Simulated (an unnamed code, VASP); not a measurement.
**Te2Pd (Merenskyite) in two plane-wave programs**

Wanted: the spread between two codes on one cell, functional and k mesh.

Calculated with the unnamed code; plane waves, with VASP 6.6.1 beside it; zone-centre phonons at PBEsol.

The database entry behind the starting cell has ideal inner coordinates that were not refined, so it need not match the best structure at ambient conditions.

## (1) The structure

Symmetry: P-3m1, No. 164, trigonal system. Conventional cell: a = 4.036 Å, b = 4.036 Å, c = 5.087 Å, α = 90.00°, β = 90.00°, γ = 120.00°. Te has 3 Pd at 2.70 Å nearest. Nearest to Pd lie 6 Te at 2.70 Å. Farther neighbours and most contacts between anions are not listed.

Structure file:

```xyz
3
Lattice="4.0359 0.0000 0.0000 -2.0179 3.4952 0.0000 0.0000 0.0000 5.0869" Properties=species:S:1:pos:R:3 pbc="T T T"
Te    2.0179    1.1651    3.7305
Te    0.0000    2.3301    1.3564
Pd    0.0000    0.0000    0.0000
```

## (2) VASP: zone-centre phonons, PBEsol

Second derivatives magnify differences that forces hide, and they need a tight electronic threshold.

Lines of VASP's logs that name or quote its potential files are left out.

INCAR reads:

```
SYSTEM = Te2Pd
PREC = Accurate
ENCUT = 450
EDIFF = 1E-08
NELM = 100
ISMEAR = 1
SIGMA = 0.15
LREAL = .FALSE.
ALGO = Normal
GGA = PS
NBANDS = 17
LORBIT = 11
LWAVE = .FALSE.
LCHARG = .FALSE.
KPAR = 4
IBRION = 8
ISIF = 2
```

POSCAR reads:

```
Te2Pd
1.0
    4.0358525421      0.0000000000      0.0000000000
   -2.0179262710      3.4951508274      0.0000000000
    0.0000000000      0.0000000000      5.0868682168
Te Pd
2 1
Direct
    0.6666666667      0.3333333333      0.7333521128
    0.3333333333      0.6666666667      0.2666478872
    0.0000000000      0.0000000000      0.0000000000
```

KPOINTS reads:

```
Automatic mesh
0
Gamma
10 10 8
0 0 0
```

PAW data sets: Te and Pd (PBE family, release 64).

Started as:

```sh
> mpirun -np 4 vasp_std
```

Numbers of over 12 decimals in the logs are rounded to 6 here.

What it wrote:

```text
[banner, memory and clock lines left out]
running    4 mpi-ranks, on    1 nodes
 distrk:  each k-point on    1 cores,    4 groups
 distr:  one band on    1 cores,    1 groups

 POSCAR found type information on POSCAR TePd
 POSCAR found :  2 types and       3 ions
|                                                                             |
|               ----> ADVICE to this user running VASP <----                  |
|                                                                             |
|     You enforced a specific xc type in the INCAR file but a different       |
|     [... a line on the potential file left out ...]
|     I HOPE YOU KNOW WHAT YOU ARE DOING!                                     |
|                                                                             |

 LDA part: xc-table for (Slater+PW92), standard interpolation
 POSCAR, INCAR and KPOINTS ok, starting setup
 FFT: planning ... GRIDC
 FFT: planning ... GRID_SOFT
 FFT: planning ... GRID
 WAVECAR not read
 entering main loop
       N       E                     dE             d eps       ncg     rms          rms(c)
DAV:   1     0.973276213507E+02    0.97328E+02   -0.84987E+03  3196   0.976E+02
DAV:   2    -0.105298823276E+02   -0.10786E+03   -0.10510E+03  3924   0.199E+02
DAV:   3    -0.143783903823E+02   -0.38485E+01   -0.38163E+01  3784   0.390E+01
DAV:   4    -0.144318799401E+02   -0.53490E-01   -0.53403E-01  4160   0.485E+00
DAV:   5    -0.144330753695E+02   -0.11954E-02   -0.11954E-02  4039   0.655E-01    0.121E+01
DAV:   6    -0.142631908250E+02    0.16988E+00   -0.18577E+00  3332   0.135E+01    0.766E+00
DAV:   7    -0.141647880497E+02    0.98403E-01   -0.68341E-01  3321   0.965E+00    0.383E+00
DAV:   8    -0.141248922632E+02    0.39896E-01   -0.13627E-01  3488   0.359E+00    0.911E-01
DAV:   9    -0.141243793124E+02    0.51295E-03   -0.57307E-03  3754   0.568E-01    0.537E-01
DAV:  10    -0.141240947391E+02    0.28457E-03   -0.16957E-03  3485   0.271E-01    0.868E-02
DAV:  11    -0.141240632723E+02    0.31467E-04   -0.23990E-04  3477   0.101E-01    0.298E-02
DAV:  12    -0.141240631090E+02    0.16330E-06   -0.14800E-05  4053   0.271E-02    0.192E-02
DAV:  13    -0.141240626819E+02    0.42708E-06   -0.39627E-06  3540   0.148E-02    0.883E-03
DAV:  14    -0.141240623539E+02    0.32806E-06   -0.91132E-07  3476   0.940E-03    0.297E-03
DAV:  15    -0.141240623381E+02    0.15802E-07   -0.66808E-08  3767   0.178E-03    0.125E-03
DAV:  16    -0.141240623550E+02   -0.16951E-07   -0.27166E-09  1827   0.535E-04    0.528E-04
DAV:  17    -0.141240623692E+02   -0.14119E-07   -0.19054E-09  1744   0.341E-04    0.454E-05
DAV:  18    -0.141240623694E+02   -0.27012E-09   -0.24293E-10  1729   0.979E-05
   1 F= -.14124062E+02 E0= -.14123472E+02  d E =-.177171E-02
 Linear response reoptimize wavefunctions to high precision
DAV:   1    -0.141240623688E+02    0.64279E-09   -0.51975E-11  1761   0.658E-05
DAV:   2    -0.141240623688E+02    0.14779E-10   -0.50436E-12  1689   0.186E-05
 Linear response DOF=           4
 Linear response progress:
  Degree of freedom:   1/  4
       N       E                     dE             d eps       ncg     rms          rms(c)
RMM:   1    -0.436648380245E-01   -0.43665E-01    0.34149E-02 33747   0.106E+00
RMM:   2    -0.428938820800E-01    0.77096E-03   -0.14587E-03 21465   0.226E-01    0.810E-02
RMM:   3    -0.428218815854E-01    0.72000E-04   -0.50031E-05 22620   0.463E-02    0.530E-02
RMM:   4    -0.427653162636E-01    0.56565E-04   -0.15246E-05 23503   0.244E-02    0.736E-03
RMM:   5    -0.427663408315E-01   -0.10246E-05   -0.47647E-07 23856   0.460E-03    0.409E-03
RMM:   6    -0.427675932653E-01   -0.12524E-05   -0.25794E-07 23996   0.189E-03    0.962E-04
RMM:   7    -0.427671074490E-01    0.48582E-06   -0.79359E-08 24499   0.387E-04    0.418E-04
RMM:   8    -0.427668061230E-01    0.30133E-06    0.47412E-08 24420   0.164E-04    0.810E-05
RMM:   9    -0.427667458756E-01    0.60247E-07    0.15206E-08 24592   0.839E-05    0.317E-05
RMM:  10    -0.427667044770E-01    0.41399E-07    0.13361E-08 24730   0.482E-05    0.566E-06
RMM:  11    -0.427667102078E-01   -0.57309E-08    0.12694E-09 25809   0.349E-05    0.149E-06
 first order change of Fermi-energy  -0.10052E-04
 force on displaced ion       1 direction 1 :  -3.397  -0.001   0.000
 Linear response progress:
  Degree of freedom:   2/  4
       N       E                     dE             d eps       ncg     rms          rms(c)
RMM:   1    -0.545640228617E-01   -0.54564E-01    0.37972E-02  7674   0.106E+00
RMM:   2    -0.527760317813E-01    0.17880E-02   -0.16229E-03  4990   0.237E-01    0.124E-01
RMM:   3    -0.526982203858E-01    0.77811E-04   -0.25192E-04  5296   0.101E-01    0.880E-02
RMM:   4    -0.526095842066E-01    0.88636E-04   -0.81262E-05  5282   0.579E-02    0.582E-02
RMM:   5    -0.525416936090E-01    0.67891E-04   -0.15594E-05  5406   0.252E-02    0.888E-03
RMM:   6    -0.525453685441E-01   -0.36749E-05   -0.66069E-07  5522   0.375E-03    0.586E-03
RMM:   7    -0.525461801342E-01   -0.81159E-06   -0.29149E-07  5494   0.220E-03    0.101E-03
RMM:   8    -0.525452804632E-01    0.89967E-06    0.35626E-08  5590   0.768E-04    0.544E-04
RMM:   9    -0.525447726282E-01    0.50784E-06    0.11483E-08  5691   0.173E-04    0.102E-04
RMM:  10    -0.525448325174E-01   -0.59889E-07   -0.10439E-08  5779   0.757E-05    0.430E-05
RMM:  11    -0.525447956921E-01    0.36825E-07   -0.47916E-09  5702   0.560E-05    0.124E-05
RMM:  12    -0.525447972723E-01   -0.15802E-08   -0.21917E-08  6067   0.417E-05    0.557E-06
 first order change of Fermi-energy   0.46878E+00
 force on displaced ion       1 direction 3 :  -0.000   0.000  -6.335
 Linear response progress:
  Degree of freedom:   3/  4
       N       E                     dE             d eps       ncg     rms          rms(c)
RMM:   1    -0.260694085373E+00   -0.26069E+00   -0.26736E-01 12868   0.337E+00
RMM:   2    -0.256527053182E+00    0.41670E-02   -0.60689E-03 11590   0.490E-01    0.150E-01
RMM:   3    -0.256726556296E+00   -0.19950E-03   -0.16493E-04 12487   0.911E-02    0.910E-02
RMM:   4    -0.257310804541E+00   -0.58425E-03   -0.30261E-04 12781   0.999E-02    0.142E-02
RMM:   5    -0.257241492458E+00    0.69312E-04   -0.92216E-06 13030   0.204E-02    0.774E-03
RMM:   6    -0.257229866526E+00    0.11626E-04   -0.25073E-06 13019   0.878E-03    0.140E-03
RMM:   7    -0.257221997656E+00    0.78689E-05   -0.41888E-07 13197   0.319E-03    0.119E-03
RMM:   8    -0.257214055626E+00    0.79420E-05   -0.25120E-07 13436   0.893E-04    0.579E-04
RMM:   9    -0.257208328853E+00    0.57268E-05   -0.82508E-08 13111   0.116E-03    0.106E-04
RMM:  10    -0.257208433462E+00   -0.10461E-06   -0.70735E-08 13530   0.301E-04    0.362E-05
RMM:  11    -0.257208495440E+00   -0.61978E-07   -0.44222E-08 13822   0.115E-04    0.160E-05
RMM:  12    -0.257208563450E+00   -0.68010E-07   -0.18470E-08 14078   0.947E-05    0.134E-06
RMM:  13    -0.257208571493E+00   -0.80427E-08   -0.28621E-08 13888   0.773E-05    0.593E-07
 first order change of Fermi-energy  -0.55224E-04
 force on displaced ion       3 direction 1 :  -9.447   0.000   0.000
 Linear response progress:
  Degree of freedom:   4/  4
       N       E                     dE             d eps       ncg     rms          rms(c)
RMM:   1    -0.268148803103E+00   -0.26815E+00   -0.27138E-01  5455   0.337E+00
RMM:   2    -0.263778494995E+00    0.43703E-02   -0.61399E-03  4805   0.512E-01    0.160E-01
RMM:   3    -0.263863615754E+00   -0.85121E-04   -0.22275E-04  5164   0.104E-01    0.937E-02
RMM:   4    -0.264299310993E+00   -0.43570E-03   -0.37624E-04  5222   0.107E-01    0.170E-02
RMM:   5    -0.264223359866E+00    0.75951E-04   -0.27943E-05  5241   0.316E-02    0.795E-03
RMM:   6    -0.264238973762E+00   -0.15614E-04   -0.72000E-07  5410   0.622E-03    0.204E-03
RMM:   7    -0.264231241720E+00    0.77320E-05   -0.21006E-07  5465   0.261E-03    0.132E-03
RMM:   8    -0.264221162962E+00    0.10079E-04   -0.59317E-08  5471   0.103E-03    0.591E-04
RMM:   9    -0.264213597173E+00    0.75658E-05   -0.19832E-08  5458   0.720E-04    0.921E-05
RMM:  10    -0.264214217466E+00   -0.62029E-06   -0.43850E-08  5524   0.264E-04    0.454E-05
RMM:  11    -0.264213681378E+00    0.53609E-06   -0.68802E-08  5641   0.117E-04    0.834E-06
RMM:  12    -0.264213629508E+00    0.51871E-07   -0.94800E-09  5908   0.808E-05    0.101E-05
RMM:  13    -0.264213697406E+00   -0.67898E-07   -0.13667E-08  5724   0.712E-05    0.279E-06
RMM:  14    -0.264213720038E+00   -0.22632E-07   -0.61417E-09  5734   0.648E-05    0.744E-07
RMM:  15    -0.264213721645E+00   -0.16067E-08   -0.57635E-09  4231   0.618E-05    0.220E-07
 first order change of Fermi-energy  -0.21201E-03
 force on displaced ion       3 direction 3 :  -0.000   0.000  -8.189
 Linear response finished
```

From OUTCAR (step 2):

```text
ion  position               nearest neighbor table
   1  0.667  0.333  0.733-   3 2.70   3 2.70   3 2.70   2 3.33   2 3.33   2 3.33   2 3.58   2 3.58
                             2 3.58
   2  0.333  0.667  0.267-   3 2.70   3 2.70   3 2.70   1 3.33   1 3.33   1 3.33   1 3.58   1 3.58
                             1 3.58
   3  0.000  0.000  0.000-   1 2.70   2 2.70   2 2.70   1 2.70   1 2.70   2 2.70

  LATTYP: Found a hexagonal cell.
 ALAT       =     4.0358525421
 C/A-ratio  =     1.2604197412

 Subroutine GETGRP returns: Found 12 space group operations
 (whereof 12 operations were pure point group operations)

The static configuration has the point symmetry D_3d.

 Found     94 irreducible k-points:

   k-points           NKPTS =     94   k-points in BZ     NKDIM =     94   number of bands    NBANDS=     17

   dimension x,y,z NGX =    28 NGY =   28 NGZ =   36
   dimension x,y,z NGXF=    56 NGYF=   56 NGZF=   72

   ENCUT  =  450.0 eV  33.07 Ry    5.75 a.u.   6.98  6.98  8.80*2*pi/ulx,y,z

   NELECT =      22.0000    total number of electrons

 k-points in reciprocal lattice and weights: Automatic mesh
   0.00000000  0.00000000  0.00000000       0.001
   0.10000000  0.00000000  0.00000000       0.007
   0.20000000  0.00000000  0.00000000       0.007
   0.30000000  0.00000000  0.00000000       0.007
   0.40000000  0.00000000  0.00000000       0.007
   0.50000000 -0.00000000  0.00000000       0.004
   0.10000000  0.10000000  0.00000000       0.007
   0.20000000  0.10000000  0.00000000       0.015
   0.30000000  0.10000000  0.00000000       0.015
[...]
0.40000000  0.20000000  0.50000000       0.007
   0.30000000  0.30000000  0.50000000       0.007

 average (electrostatic) potential at core
       1 -86.4201       2 -86.4201       3 -72.8252

  Total       -0.0025074     -0.0025074      0.0041123     -0.0000000      0.0000000     -0.0000000
  in kB       -0.0559869     -0.0559869      0.0918213     -0.0000000      0.0000000     -0.0000000
  external PRESSURE =      -0.0067175 kB  Pullay stress =       0.0000000 kB

  energy-cutoff  :      450.00
  volume of cell :       71.75
      direct lattice vectors                 reciprocal lattice vectors
     4.035852542  0.000000000  0.000000000     0.247779122  0.143055343  0.000000000
    -2.017926271  3.495150827  0.000000000     0.000000000  0.286110686  0.000000000
     0.000000000  0.000000000  5.086868217     0.000000000  0.000000000  0.196584609

 POSITION                                       TOTAL-FORCE (eV/Angst)
 -----------------------------------------------------------------------------------
      2.01793      1.16505      3.73047        -0.000000     -0.000000     -0.001228
     -0.00000      2.33010      1.35640         0.000000      0.000000      0.001228
      0.00000      0.00000      0.00000         0.000000      0.000000      0.000000
 -----------------------------------------------------------------------------------
    total drift:                               -0.000000     -0.000000     -0.000000

 Eigenvectors and eigenvalues of the dynamical matrix
 ----------------------------------------------------

   1 f  =    5.544912 THz    34.839707 2PiTHz  184.958341 cm-1    22.931901 meV
             X         Y         Z           dx          dy          dz
      2.017926  1.165050  3.730466     0.233557    0.304354   -0.000000
     -0.000000  2.330101  1.356403     0.233557    0.304354    0.000000
      0.000000  0.000000  0.000000    -0.511399   -0.666416    0.000000

   2 f  =    5.544912 THz    34.839707 2PiTHz  184.958341 cm-1    22.931901 meV
             X         Y         Z           dx          dy          dz
      2.017926  1.165050  3.730466     0.304354   -0.233557   -0.000000
     -0.000000  2.330101  1.356403     0.304354   -0.233557    0.000000
      0.000000  0.000000  0.000000    -0.666416    0.511399   -0.000000

   3 f  =    5.163215 THz    32.441435 2PiTHz  172.226307 cm-1    21.353331 meV
             X         Y         Z           dx          dy          dz
      2.017926  1.165050  3.730466    -0.000000   -0.000000   -0.383774
     -0.000000  2.330101  1.356403    -0.000000   -0.000000   -0.383774
      0.000000  0.000000  0.000000     0.000000    0.000000    0.839902

   4 f  =    4.051524 THz    25.456474 2PiTHz  135.144285 cm-1    16.755748 meV
             X         Y         Z           dx          dy          dz
      2.017926  1.165050  3.730466    -0.000000    0.000000   -0.707107
     -0.000000  2.330101  1.356403    -0.000000    0.000000    0.707107
      0.000000  0.000000  0.000000    -0.000000    0.000000   -0.000000

   5 f  =    1.990630 THz    12.507498 2PiTHz   66.400274 cm-1     8.232581 meV
             X         Y         Z           dx          dy          dz
      2.017926  1.165050  3.730466    -0.430466   -0.560980    0.000000
     -0.000000  2.330101  1.356403     0.430466    0.560980   -0.000000
      0.000000  0.000000  0.000000    -0.000000   -0.000000    0.000000

   6 f  =    1.990630 THz    12.507498 2PiTHz   66.400274 cm-1     8.232581 meV
             X         Y         Z           dx          dy          dz
      2.017926  1.165050  3.730466    -0.560980    0.430466    0.000000
     -0.000000  2.330101  1.356403     0.560980   -0.430466   -0.000000
      0.000000  0.000000  0.000000     0.000000    0.000000    0.000000

   7 f/i=    0.000448 THz     0.002818 2PiTHz    0.014958 cm-1     0.001855 meV
             X         Y         Z           dx          dy          dz
      2.017926  1.165050  3.730466     0.287205   -0.519935    0.000000
     -0.000000  2.330101  1.356403     0.287205   -0.519935    0.000000
      0.000000  0.000000  0.000000     0.262335   -0.474912    0.000000

   8 f/i=    0.000448 THz     0.002818 2PiTHz    0.014958 cm-1     0.001855 meV
             X         Y         Z           dx          dy          dz
      2.017926  1.165050  3.730466     0.519935    0.287205   -0.000000
     -0.000000  2.330101  1.356403     0.519935    0.287205   -0.000000
      0.000000  0.000000  0.000000     0.474912    0.262335   -0.000000

   9 f/i=    0.001574 THz     0.009891 2PiTHz    0.052509 cm-1     0.006510 meV
             X         Y         Z           dx          dy          dz
      2.017926  1.165050  3.730466    -0.000000    0.000000    0.593900
     -0.000000  2.330101  1.356403    -0.000000    0.000000    0.593900
      0.000000  0.000000  0.000000    -0.000000    0.000000    0.542738

 ELASTIC MODULI CONTR FROM IONIC RELAXATION (kBar)
 Direction    XX          YY          ZZ          XY          YZ          ZX
 --------------------------------------------------------------------------------
 XX        -494.0812    -32.4997   -235.4598     -0.0000    330.8360      0.0000
 YY         -32.4997   -494.0812   -235.4598     -0.0000   -330.8360     -0.0000
 ZZ        -235.4598   -235.4598   -210.5709     -0.0000     -0.0000     -0.0000
 XY          -0.0000     -0.0000     -0.0000   -230.7908     -0.0000    243.6440
 YZ         330.8360   -330.8360     -0.0000     -0.0000   -474.2497     -0.0000
 ZX           0.0000     -0.0000     -0.0000    243.6440     -0.0000   -257.2130
 --------------------------------------------------------------------------------
```

Energies printed during the response cycles are not total energies of the cell.

[end of part 1 of 2]

[Lines on the potential files, build, host, timing and source positions are cut from VASP's logs without a mark.]

[Logs are printed without paths, hosts, clocks, repeated set-up lines and the standing remarks that a program may print on its own settings, such as how far it seeks lower states.]

[Hosts, paths, dates, database ids (printed as entryN), source tags and the programs' standing remarks are cut or masked in the printed files.]
